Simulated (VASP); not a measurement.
Write the native input for VASP 6.6.1 that does the following.

| Item | Value |
| --- | --- |
| Task | single point |
| Functional | HSE06 |
| Potentials or basis | VASP PAW PBE potentials, release 64 (B, Si, C) |
| Cutoff | 400 eV |
| k mesh | 1 × 1 × 1 |
| Occupations | gaussian, width 0.01 eV |
| Spin | collinear spin, ferromagnetic start |
| Grid for exact exchange (PRECFOCK) | Fast |
| Screening parameter | 0.2 1/A |
| Further INCAR settings | PREC = Normal; LREAL = Auto; ALGO = Normal; EDIFF = 1e-07; AMIX = 0.2; BMIX = 0.0001 |

Crystal: Si27BC28 (a cell with a defect).

```
B Si C
1.0
     1.54659    8.03635    0.00000
    -7.73298   -2.67878    0.00000
     0.00000    0.00000   10.12658
B Si C
1 27 28
Cartesian
  -4.6475 0.8867 9.4901
  -1.5850 0.8856 9.4971
  -3.1081 3.5329 9.4970
  -6.1777 -1.7512 9.4965
  0.0376 3.5793 9.4955
  -1.5759 6.2814 9.4971
  -6.1641 3.5437 9.4972
  -6.1824 1.7849 4.4356
  -3.0956 1.7832 4.4355
  -4.6411 4.4509 4.4329
  0.0130 1.7909 4.4320
  -1.5463 4.4648 4.4331
  -4.6407 -0.8890 4.4346
  -0.0103 7.1522 4.4323
  -6.1596 0.0164 7.0021
  -3.1182 0.0162 7.0020
  -4.6372 2.6496 7.0037
  -7.7313 -2.6780 6.9665
  -1.5416 2.6790 6.9665
  -3.0943 5.3556 6.9667
  0.0004 5.3623 6.9666
  -6.1655 0.0151 1.8595
  -3.1154 0.0125 1.8602
  -4.6388 2.6552 1.8603
  0.0001 0.0009 1.8977
  -1.5407 2.6774 1.9012
  -3.0987 5.3544 1.9011
  -0.0013 5.3652 1.9013
  -4.6410 0.8915 7.7249
  -1.5456 0.8930 7.5927
  -3.0896 3.5687 7.5936
  -6.1869 -1.7869 7.5930
  0.0003 3.5759 7.5924
  -1.5505 6.2495 7.5938
  -6.1863 3.5717 7.5941
  -6.1869 1.7885 2.5292
  -3.0916 1.7861 2.5288
  -4.6430 4.4478 2.5190
  0.0173 1.7933 2.5180
  -1.5467 4.4655 2.5287
  -4.6411 -0.8925 2.5282
  -0.0141 7.1566 2.5180
  -6.1781 0.0057 5.0850
  -3.1019 0.0048 5.0847
  -4.6387 2.6685 5.0861
  -6.1860 5.3574 5.0620
  -1.5426 2.6770 5.0644
  -3.0959 5.3552 5.0642
  0.0001 5.3617 5.0645
  -6.0786 0.0687 10.0837
  -3.1996 0.0617 10.0859
  -4.6347 2.5602 10.0865
  -7.7321 -2.6761 10.1264
  -1.5235 2.6805 0.0040
  -3.1050 5.3423 0.0038
  -0.0088 5.3793 0.0039
```

One way to write it, as run:

POSCAR

```
Si27BC28                                
1.0
    1.5465940000      8.0363460000      0.0000000000
   -7.7329770000     -2.6787820000      0.0000000000
    0.0000000000      0.0000000000     10.1265810000
  B               Si              C             
     1    27    28
Direct
     0.3328612610009544    0.6675761160413304    0.9371506067005319
     0.1912756984208441    0.2432153333793935    0.9378422655892953
     0.6145634087927598    0.5248372180091270    0.9378290280462737
     0.0518415227937222    0.8092448443327002    0.9377802758549242
     0.4754691634096326    0.0902319134603516    0.9376802584883774
     0.9102295118137891    0.3858336512899718    0.9378342748339309
     0.7571421428744041    0.9485464719611548    0.9378437697466709
     0.5235031556874448    0.9041902025538346    0.4380153639523489
     0.3807060885240146    0.4764525772063267    0.4380074134832493
     0.8077488213129055    0.7617254953927712    0.4377477950026633
     0.2381687487814109    0.0459514318104951    0.4376559371978529
     0.6666666829491336    0.3332894809916299    0.4377685303811661
     0.0958046646612994    0.6192735986874298    0.4379154499334788
     0.9540280232241158    0.1921423652936839    0.4376861839667899
     0.2866673484165492    0.8538686563002048    0.6914538698149991
     0.1461726030483962    0.4324664147061915    0.6914471300802585
     0.5674246280695161    0.7131545672172116    0.6916193390481247
     0.0000216337547498    0.9997853361387767    0.6879370246927936
     0.4283672138482761    0.2850273121337827    0.6879394033713450
     0.8569241303750452    0.5715233846142665    0.6879625727426835
     0.7149040849000038    0.1429306982551246    0.6879552441315415
     0.2867591720283700    0.8546559145990448    0.1836279222410540
     0.1455563001778154    0.4319852426082416    0.1836921006361113
     0.5682340807392467    0.7135208649378085    0.1836997423396146
     0.0001168226979493    0.0000112950967818    0.1873936002169320
     0.4281156140361079    0.2848645495978701    0.1877455112628997
     0.8569797731633576    0.5721132530352980    0.1877355621110096
     0.7153567766454881    0.1432365319208530    0.1877510548928160
     0.3332045686236608    0.6667951477868652    0.7628318029621440
     0.1904414588716104    0.2379576686884693    0.7497787457465322
     0.6184795193196260    0.5232329273717721    0.7498666356164312
     0.0475054625965170    0.8095687907694168    0.7498133834992005
     0.4767279668516515    0.0953014843602596    0.7497481024528329
     0.9048092975963123    0.3814670576539229    0.7498900979766584
     0.7619029446107979    0.9523663339977613    0.7499139158274399
     0.5241871336727451    0.9049066644214188    0.2497600207235677
     0.3809089516751746    0.4759793149433816    0.2497231939871561
     0.8074282668701894    0.7619024085488990    0.2487510908322636
     0.2382861128662994    0.0454177073418163    0.2486477629859082
     0.6667907394401870    0.3333748027640809    0.2497128258603019
     0.0953498596165552    0.6192403279035541    0.2496621894469301
     0.9547869293474393    0.1927763449900040    0.2486537293326725
     0.2860863719224181    0.8561430008329366    0.5021447558545060
     0.1439022337760231    0.4299091031061604    0.5021102781711505
     0.5700034439981386    0.7138538524008436    0.5022541534776019
     0.9999563623039176    0.9999369149047230    0.4998713103160444
     0.4281464112457835    0.2851060938902957    0.5001099389055443
     0.8569535894531812    0.5717453873291978    0.5000932177370241
     0.7148318053782682    0.1429484283338207    0.5001215707184016
     0.2899031106480449    0.8440488379751362    0.9957615934371832
     0.1559941610934738    0.4449579749107963    0.9959873827387108
     0.5553793451838746    0.7104191017989175    0.9960434075423523
     0.0003204901589329    0.9999542255387511    0.9999811640554165
     0.4277339314022805    0.2825644982922754    0.0003963281886681
     0.8556540096289045    0.5726638288976083    0.0003705996553282
     0.7175933157006809    0.1446610786752645    0.0003843211922372
```

INCAR.step1

```
SYSTEM = Si27BC28
PREC = Normal ; ENCUT = 400
EDIFF = 1E-5 ; ISMEAR = 0
SIGMA = 0.01 ; LREAL = Auto
LASPH = .True. ; NELM = 150
ALGO = Normal ; ISIF = 2
LWAVE = .True. ; LCHARG = .False.
ISPIN = 2 ; MAGMOM = 0.2 0 0 0 0 0 0 0 0 0 0 0 0 0 0 0 0 0 0 0 0 0 0 0 0 0 0 0 0.2 0 0 0 0 0 0 0 0 0 0 0 0 0 0 0 0 0 0 0 0 0.2 0.2 0.2 0 0 0 0
LORBIT = 11 ; AMIX = 0.2
BMIX = 1E-4 ; AMIX_MAG = 0.8
BMIX_MAG = 1E-4 ; ICORELEVEL = 1
GGA = PE
```

INCAR.step2

```
SYSTEM = Si27BC28
PREC = Normal ; ENCUT = 400
EDIFF = 1E-7 ; ISMEAR = 0
SIGMA = 0.01 ; LREAL = Auto
LASPH = .True. ; NELM = 150
ALGO = Normal ; ISIF = 2
LWAVE = .False. ; LCHARG = .False.
ISPIN = 2 ; MAGMOM = 0.2 0 0 0 0 0 0 0 0 0 0 0 0 0 0 0 0 0 0 0 0 0 0 0 0 0 0 0 0.2 0 0 0 0 0 0 0 0 0 0 0 0 0 0 0 0 0 0 0 0 0.2 0.2 0.2 0 0 0 0
LORBIT = 11 ; GGA = PE
LHFCALC = .True. ; HFSCREEN = 0.2
PRECFOCK = Fast ; AMIX = 0.2
BMIX = 1E-4 ; AMIX_MAG = 0.8
BMIX_MAG = 1E-4 ; ICORELEVEL = 1
ISTART = 1
```

KPOINTS

```
Automatic mesh
0
Gamma
  1 1 1
  0 0 0
```

Potentials or basis: VASP PAW PBE potentials, release 64 (B, Si, C).

Run with:

```bash
$ cat potpaw_PBE.64/B/POTCAR potpaw_PBE.64/Si/POTCAR potpaw_PBE.64/C/POTCAR > POTCAR
$ cp INCAR.step1 INCAR
$ mpirun -np 8 vasp_gam > vasp.out
$ cp INCAR.step2 INCAR
$ mpirun -np 8 vasp_gam > vasp.out
```

Results of the run:

```yaml
Largest_force: 0.711 eV/Å
Band_gap_on_the_k_mesh: 0.57 eV, direct
Net_moment: 1.00 μB per cell
Site_moments: B +0.01; Si -0.00, +0.00; C +0.03, +0.02, +0.01, +0.05, +0.06, +0.04 μB
Valence_electrons_inside_the_program's_atomic_spheres: B 1.71; Si 1.68, 1.69; C 2.48, 2.53, 2.52, 2.47, 2.50
```

Caveat: the PAW data sets were made with another functional, which shifts forces and pressure a little.

Run time: 120 s on 8 MPI ranks on Intel(R) Xeon(R) 6975P-C (Granite Rapids) (shared host), peak memory 0.38 GiB a rank.
